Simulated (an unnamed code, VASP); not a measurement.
**B2O3 in two plane-wave programs**

One calculation is typed for both programs; each brings its own data sets. How far apart do they land? The cell is taken from a series of runs on this material, whose earlier steps may have relaxed, scaled, displaced or heated it; both programs get it as it stands.

Method: plane waves, with VASP 6.6.1 beside it; LDA, in the unnamed code.

**1. Set-up**

The structure is trigonal, space group P3_121 (No. 152). The conventional cell has a = 4.336 Å, b = 4.336 Å, c = 8.340 Å, α = 90.00°, β = 90.00°, γ = 120.00°. Nearest to B lie 3 O at 1.36 to 1.38 Å. Nearest to O lie 2 B at 1.37 to 1.38 Å. Nearest to O lie 2 B at 1.36 Å. Farther neighbours and most contacts between anions are not listed.

As a file:

```cif
data_structure
_symmetry_space_group_name_H-M 'P 1'
_symmetry_Int_Tables_number 1
_cell_length_a 4.3358
_cell_length_b 4.3358
_cell_length_c 8.3397
_cell_angle_alpha 90.000
_cell_angle_beta 90.000
_cell_angle_gamma 120.000
_cell_volume 135.77
loop_
_atom_site_label
_atom_site_type_symbol
_atom_site_fract_x
_atom_site_fract_y
_atom_site_fract_z
_atom_site_occupancy
B1 B 0.39540 0.22990 0.22440 1
B2 B 0.77010 0.16550 0.55773 1
B3 B 0.83450 0.60460 0.89107 1
B4 B 0.22990 0.39540 0.77560 1
B5 B 0.16550 0.77010 0.44227 1
B6 B 0.60460 0.83450 0.10893 1
O7 O 0.60090 0.14770 0.12820 1
O8 O 0.85230 0.45320 0.46153 1
O9 O 0.54680 0.39910 0.79487 1
O10 O 0.14770 0.60090 0.87180 1
O11 O 0.45320 0.85230 0.53847 1
O12 O 0.39910 0.54680 0.20513 1
O13 O 0.16070 0.00000 0.33333 1
O14 O 0.00000 0.16070 0.66667 1
O15 O 0.83930 0.83930 0.00000 1
```

**2. VASP: dielectric response, LDA**

The response to a field tests empty states and converges slowly with the mesh.

Lines of VASP's logs that name or quote its potential files are left out.

File INCAR:

```
SYSTEM = B2O3
PREC = Accurate
ENCUT = 520
EDIFF = 1E-08
NELM = 120
ISMEAR = 0
SIGMA = 0.01
LREAL = .FALSE.
ALGO = Normal
GGA = PW92
NBANDS = 51
LORBIT = 11
LWAVE = .FALSE.
LCHARG = .FALSE.
ISIF = 2
LEPSILON = .TRUE.
LASPH = .TRUE.
GGA_COMPAT = .FALSE.
EFERMI = MIDGAP
KPAR = 4
```

File POSCAR:

```
B2O3
1.0
    4.3358000000      0.0000000000      0.0000000000
   -2.1679000000      3.7549129457      0.0000000000
    0.0000000000      0.0000000000      8.3397000000
B O
6 9
Direct
    0.3954000000      0.2299000000      0.2244000000
    0.7701000000      0.1655000000      0.5577333333
    0.8345000000      0.6046000000      0.8910666667
    0.2299000000      0.3954000000      0.7756000000
    0.1655000000      0.7701000000      0.4422666667
    0.6046000000      0.8345000000      0.1089333333
    0.6009000000      0.1477000000      0.1282000000
    0.8523000000      0.4532000000      0.4615333333
    0.5468000000      0.3991000000      0.7948666667
    0.1477000000      0.6009000000      0.8718000000
    0.4532000000      0.8523000000      0.5384666667
    0.3991000000      0.5468000000      0.2051333333
    0.1607000000      0.0000000000      0.3333333333
    0.0000000000      0.1607000000      0.6666666667
    0.8393000000      0.8393000000      0.0000000000
```

File KPOINTS:

```
Automatic mesh
0
Gamma
6 6 4
0 0 0
```

The projector-augmented-wave data sets are B and O (LDA family, release 64).

Started as:

```console
mpirun -np 4 vasp_std
```

Numbers of over 12 decimals in the logs are rounded to 6 here.

Output:

```text
[banner, memory and clock lines left out]
running    4 mpi-ranks, on    1 nodes
 distrk:  each k-point on    1 cores,    4 groups
 distr:  one band on    1 cores,    1 groups

 POSCAR found type information on POSCAR B O
 POSCAR found :  2 types and      15 ions
|                                                                             |
|               ----> ADVICE to this user running VASP <----                  |
|                                                                             |
|     You enforced a specific xc type in the INCAR file but a different       |
|     [... a line on the potential file left out ...]
|     I HOPE YOU KNOW WHAT YOU ARE DOING!                                     |
|                                                                             |

 LDA part: xc-table for (Slater(with rela. corr.)+PW92), standard interpolation
 POSCAR, INCAR and KPOINTS ok, starting setup
 FFT: planning ... GRIDC
 FFT: planning ... GRID_SOFT
 FFT: planning ... GRID
 WAVECAR not read
 entering main loop
       N       E                     dE             d eps       ncg     rms          rms(c)
DAV:   1     0.370479803962E+03    0.37048E+03   -0.39914E+04  2448   0.135E+03
DAV:   2    -0.120248949865E+03   -0.49073E+03   -0.47755E+03  2910   0.326E+02
DAV:   3    -0.143745655202E+03   -0.23497E+02   -0.23366E+02  2984   0.721E+01
DAV:   4    -0.143990510144E+03   -0.24485E+00   -0.24462E+00  3064   0.801E+00
DAV:   5    -0.143993162852E+03   -0.26527E-02   -0.26520E-02  3021   0.813E-01    0.211E+01
DAV:   6    -0.133570988192E+03    0.10422E+02   -0.33601E+01  2823   0.262E+01    0.747E+00
DAV:   7    -0.133084426534E+03    0.48656E+00   -0.82451E-01  2976   0.419E+00    0.445E+00
DAV:   8    -0.132864193804E+03    0.22023E+00   -0.53119E-01  2968   0.335E+00    0.535E-01
DAV:   9    -0.132857752845E+03    0.64410E-02   -0.27203E-02  2840   0.821E-01    0.222E-01
DAV:  10    -0.132857191074E+03    0.56177E-03   -0.32893E-03  3064   0.260E-01    0.634E-02
DAV:  11    -0.132857188383E+03    0.26915E-05   -0.22144E-04  3064   0.830E-02    0.204E-02
DAV:  12    -0.132857195632E+03   -0.72496E-05   -0.29589E-05  2944   0.283E-02    0.969E-03
DAV:  13    -0.132857195720E+03   -0.87986E-07   -0.69831E-06  2984   0.199E-02    0.420E-03
DAV:  14    -0.132857195769E+03   -0.48981E-07   -0.16614E-06  3040   0.878E-03    0.129E-03
DAV:  15    -0.132857195787E+03   -0.17244E-07   -0.52559E-07  2904   0.360E-03    0.946E-04
DAV:  16    -0.132857195774E+03    0.12304E-07   -0.46090E-08  2712   0.142E-03    0.266E-04
DAV:  17    -0.132857195774E+03    0.37107E-09   -0.13872E-08  1616   0.566E-04
   1 F= -.13285720E+03 E0= -.13285720E+03  d E =0.000000E+00
 Linear response reoptimize wavefunctions to high precision
DAV:   1    -0.132857195774E+03    0.12460E-09   -0.88829E-10  1560   0.152E-04
DAV:   2    -0.132857195774E+03   -0.12733E-10   -0.10391E-10  1552   0.506E-05
 Linear response G [H, r] |phi>, progress :
  Direction:   1
       N       E                     dE             d eps       ncg     rms
RMM:   1    -0.284347138424E+03   -0.28435E+03    0.20258E+02  5720   0.980E+01
RMM:   2    -0.260501825067E+03    0.23845E+02   -0.14791E+01  4122   0.180E+01
RMM:   3    -0.260600262049E+03   -0.98437E-01   -0.84853E-02  4259   0.180E+00
RMM:   4    -0.260613462193E+03   -0.13200E-01    0.13467E-02  4434   0.252E-01
RMM:   5    -0.260614891749E+03   -0.14296E-02    0.33063E-03  4446   0.422E-02
RMM:   6    -0.260615158752E+03   -0.26700E-03    0.72656E-04  4504   0.194E-02
RMM:   7    -0.260615251450E+03   -0.92697E-04   -0.20004E-04  4531   0.173E-02
RMM:   8    -0.260615250971E+03    0.47872E-06   -0.21782E-04  4513   0.171E-02
RMM:   9    -0.260615247788E+03    0.31825E-05   -0.18451E-04  4527   0.171E-02
RMM:  10    -0.260615245727E+03    0.20614E-05   -0.24749E-04  4622   0.171E-02
 Linear response G [H, r] |phi>, progress :
  Direction:   2
       N       E                     dE             d eps       ncg     rms
RMM:   1    -0.282887740547E+03   -0.28289E+03    0.21357E+02  5705   0.980E+01
RMM:   2    -0.260758052730E+03    0.22130E+02   -0.14744E+01  4120   0.178E+01
RMM:   3    -0.260850426061E+03   -0.92373E-01   -0.12087E-01  4254   0.179E+00
RMM:   4    -0.260860641874E+03   -0.10216E-01    0.54925E-04  4431   0.253E-01
RMM:   5    -0.260860996927E+03   -0.35505E-03    0.12112E-03  4456   0.416E-02
RMM:   6    -0.260861129817E+03   -0.13289E-03   -0.28363E-05  4553   0.186E-02
RMM:   7    -0.260861124924E+03    0.48929E-05    0.15803E-05  4560   0.165E-02
RMM:   8    -0.260861134780E+03   -0.98561E-05   -0.49661E-05  4568   0.163E-02
RMM:   9    -0.260861136218E+03   -0.14379E-05   -0.69603E-05  4548   0.163E-02
RMM:  10    -0.260861136233E+03   -0.14893E-07   -0.21561E-05  4638   0.162E-02
 Linear response G [H, r] |phi>, progress :
  Direction:   3
       N       E                     dE             d eps       ncg     rms
RMM:   1    -0.275903941698E+03   -0.27590E+03    0.26202E+02  5615   0.978E+01
RMM:   2    -0.260471831521E+03    0.15432E+02   -0.13005E+01  4074   0.166E+01
RMM:   3    -0.260544359344E+03   -0.72528E-01   -0.16526E-01  4245   0.165E+00
RMM:   4    -0.260547306086E+03   -0.29467E-02   -0.17259E-03  4531   0.236E-01
RMM:   5    -0.260547485192E+03   -0.17911E-03    0.41846E-04  4529   0.401E-02
[...]
Direction:   2
       N       E                     dE             d eps       ncg     rms          rms(c)
RMM:   1    -0.775994357807E+00   -0.77599E+00   -0.23371E+00  4538   0.305E+00
RMM:   2    -0.792441235048E+00   -0.16447E-01   -0.16179E-02  4096   0.459E-01
RMM:   3    -0.792620218919E+00   -0.17898E-03   -0.22200E-04  4237   0.424E-02
RMM:   4    -0.792624170045E+00   -0.39511E-05   -0.54010E-06  4347   0.589E-03
RMM:   5    -0.792624255004E+00   -0.84959E-07   -0.55630E-07  4249   0.137E-03
RMM:   6    -0.792624258423E+00   -0.34196E-08   -0.41164E-07  3881   0.838E-04
RMM:   7    -0.792624258553E+00   -0.12978E-09   -0.40561E-07  3714   0.778E-04
RMM:   8    -0.792624258507E+00    0.46602E-10   -0.40477E-07  3666   0.772E-04
RMM:   9    -0.792624258507E+00   -0.32385E-12   -0.40466E-07  3668   0.771E-04
 change of polarisation eV/A/(eV/A) component  2 :    -0.022     1.585     0.006
 dielectric tensor                  component  2 :    -0.029     3.113     0.007
 Linear response to external field (no local field effect), progress :
  Direction:   3
       N       E                     dE             d eps       ncg     rms          rms(c)
RMM:   1    -0.729865678611E+00   -0.72987E+00   -0.21253E+00  4529   0.296E+00
RMM:   2    -0.744681049962E+00   -0.14815E-01   -0.14599E-02  4126   0.441E-01
RMM:   3    -0.744841106195E+00   -0.16006E-03   -0.19966E-04  4256   0.414E-02
RMM:   4    -0.744844678976E+00   -0.35728E-05   -0.49661E-06  4353   0.571E-03
RMM:   5    -0.744844753717E+00   -0.74741E-07   -0.54999E-07  4265   0.131E-03
RMM:   6    -0.744844755937E+00   -0.22199E-08   -0.41022E-07  3874   0.784E-04
RMM:   7    -0.744844755936E+00    0.98943E-12   -0.40375E-07  3663   0.726E-04
RMM:   8    -0.744844755907E+00    0.28670E-10   -0.40325E-07  3607   0.721E-04
RMM:   9    -0.744844755909E+00   -0.15646E-11   -0.40311E-07  3630   0.720E-04
 change of polarisation eV/A/(eV/A) component  3 :    -0.015     0.006     1.490
 dielectric tensor                  component  3 :    -0.020     0.007     2.985
 Linear response to external field, progress :
  Direction:   1
       N       E                     dE             d eps       ncg     rms          rms(c)
RMM:   1    -0.772232996597E+00   -0.77223E+00   -0.23139E+00  8897   0.305E+00
RMM:   2    -0.788202918433E+00   -0.15970E-01   -0.15940E-02  8084   0.458E-01    0.149E+00
RMM:   3    -0.741953774754E+00    0.46249E-01   -0.68843E-02  8321   0.102E+00    0.783E-01
RMM:   4    -0.744454542776E+00   -0.25008E-02   -0.16052E-02  8489   0.448E-01    0.335E-01
RMM:   5    -0.758380048604E+00   -0.13926E-01   -0.81943E-03  8490   0.276E-01    0.737E-02
RMM:   6    -0.759941486131E+00   -0.15614E-02    0.63418E-05  8536   0.678E-02    0.217E-02
RMM:   7    -0.760395427626E+00   -0.45394E-03    0.99195E-05  8709   0.193E-02    0.939E-03
RMM:   8    -0.760456559935E+00   -0.61132E-04    0.30954E-05  8767   0.883E-03    0.175E-03
RMM:   9    -0.760449857669E+00    0.67023E-05    0.31054E-06  8732   0.202E-03    0.850E-04
RMM:  10    -0.760424570119E+00    0.25288E-04    0.76315E-06  8892   0.124E-03    0.166E-04
RMM:  11    -0.760421825090E+00    0.27450E-05    0.76248E-06  8673   0.797E-04    0.721E-05
RMM:  12    -0.760419189595E+00    0.26355E-05    0.40430E-06  8484   0.761E-04    0.159E-05
RMM:  13    -0.760419168085E+00    0.21511E-07    0.51700E-06  7646   0.735E-04    0.618E-06
 change of polarisation eV/A/(eV/A) component  1 :     1.438    -0.014    -0.010
 dielectric tensor                  component  1 :     2.916    -0.019    -0.013
 Linear response to external field, progress :
  Direction:   2
       N       E                     dE             d eps       ncg     rms          rms(c)
RMM:   1    -0.772323895937E+00   -0.77232E+00   -0.23148E+00 14370   0.304E+00
RMM:   2    -0.788203313429E+00   -0.15879E-01   -0.15963E-02 13021   0.458E-01    0.149E+00
RMM:   3    -0.742272180149E+00    0.45931E-01   -0.72025E-02 13454   0.102E+00    0.783E-01
RMM:   4    -0.744320847619E+00   -0.20487E-02   -0.14723E-02 13725   0.448E-01    0.335E-01
RMM:   5    -0.758278001471E+00   -0.13957E-01   -0.71734E-03 13755   0.277E-01    0.737E-02
RMM:   6    -0.760002010642E+00   -0.17240E-02   -0.53310E-04 13851   0.679E-02    0.217E-02
RMM:   7    -0.760413028566E+00   -0.41102E-03   -0.78356E-05 14114   0.193E-02    0.939E-03
RMM:   8    -0.760462952557E+00   -0.49924E-04   -0.37154E-05 14207   0.881E-03    0.176E-03
RMM:   9    -0.760452410117E+00    0.10542E-04   -0.21648E-05 14197   0.203E-03    0.850E-04
RMM:  10    -0.760426577082E+00    0.25833E-04   -0.91624E-06 14357   0.123E-03    0.166E-04
RMM:  11    -0.760423519409E+00    0.30577E-05   -0.56777E-06 14014   0.791E-04    0.717E-05
RMM:  12    -0.760420573047E+00    0.29464E-05   -0.67126E-06 13734   0.752E-04    0.183E-05
RMM:  13    -0.760420178116E+00    0.39493E-06   -0.79533E-06 12302   0.724E-04    0.642E-06
 change of polarisation eV/A/(eV/A) component  2 :     0.000     1.438     0.000
 dielectric tensor                  component  2 :     0.000     2.916     0.000
 Linear response to external field, progress :
  Direction:   3
       N       E                     dE             d eps       ncg     rms          rms(c)
RMM:   1    -0.729865464106E+00   -0.72987E+00   -0.21253E+00  5663   0.296E+00
RMM:   2    -0.744681013809E+00   -0.14816E-01   -0.14597E-02  5158   0.441E-01    0.138E+00
RMM:   3    -0.713024749403E+00    0.31656E-01   -0.45009E-02  5312   0.805E-01    0.762E-01
RMM:   4    -0.718600938558E+00   -0.55762E-02   -0.12724E-02  5358   0.457E-01    0.271E-01
RMM:   5    -0.730848589132E+00   -0.12248E-01   -0.27016E-03  5427   0.204E-01    0.588E-02
RMM:   6    -0.732787141129E+00   -0.19386E-02   -0.22759E-04  5355   0.521E-02    0.118E-02
RMM:   7    -0.732938416319E+00   -0.15128E-03   -0.13772E-05  5452   0.138E-02    0.429E-03
RMM:   8    -0.733060800758E+00   -0.12238E-03   -0.81388E-06  5525   0.311E-03    0.656E-04
RMM:   9    -0.733078728385E+00   -0.17928E-04   -0.52404E-06  5650   0.133E-03    0.303E-04
RMM:  10    -0.733077958075E+00    0.77031E-06   -0.16609E-06  5646   0.852E-04    0.521E-05
RMM:  11    -0.733078569483E+00   -0.61141E-06   -0.22198E-06  5152   0.674E-04    0.134E-05
RMM:  12    -0.733078407936E+00    0.16155E-06   -0.19569E-06  4598   0.659E-04    0.906E-06
 change of polarisation eV/A/(eV/A) component  3 :    -0.009     0.003     1.387
 dielectric tensor                  component  3 :    -0.012     0.003     2.849
 Born effective charges drift removed
```

(Part 1 of 2 ends here.)

[Lines on the potential files, build, host, timing and source positions are cut from VASP's logs without a mark.]

[Logs are printed without paths, hosts, clocks, repeated set-up lines and the standing remarks that a program may print on its own settings, such as how far it seeks lower states.]

[Hosts, paths, dates, database ids (printed as entryN), source tags and the programs' standing remarks are cut or masked in the printed files.]

[VASP runs that did not converge can be left out without a line of their own.]
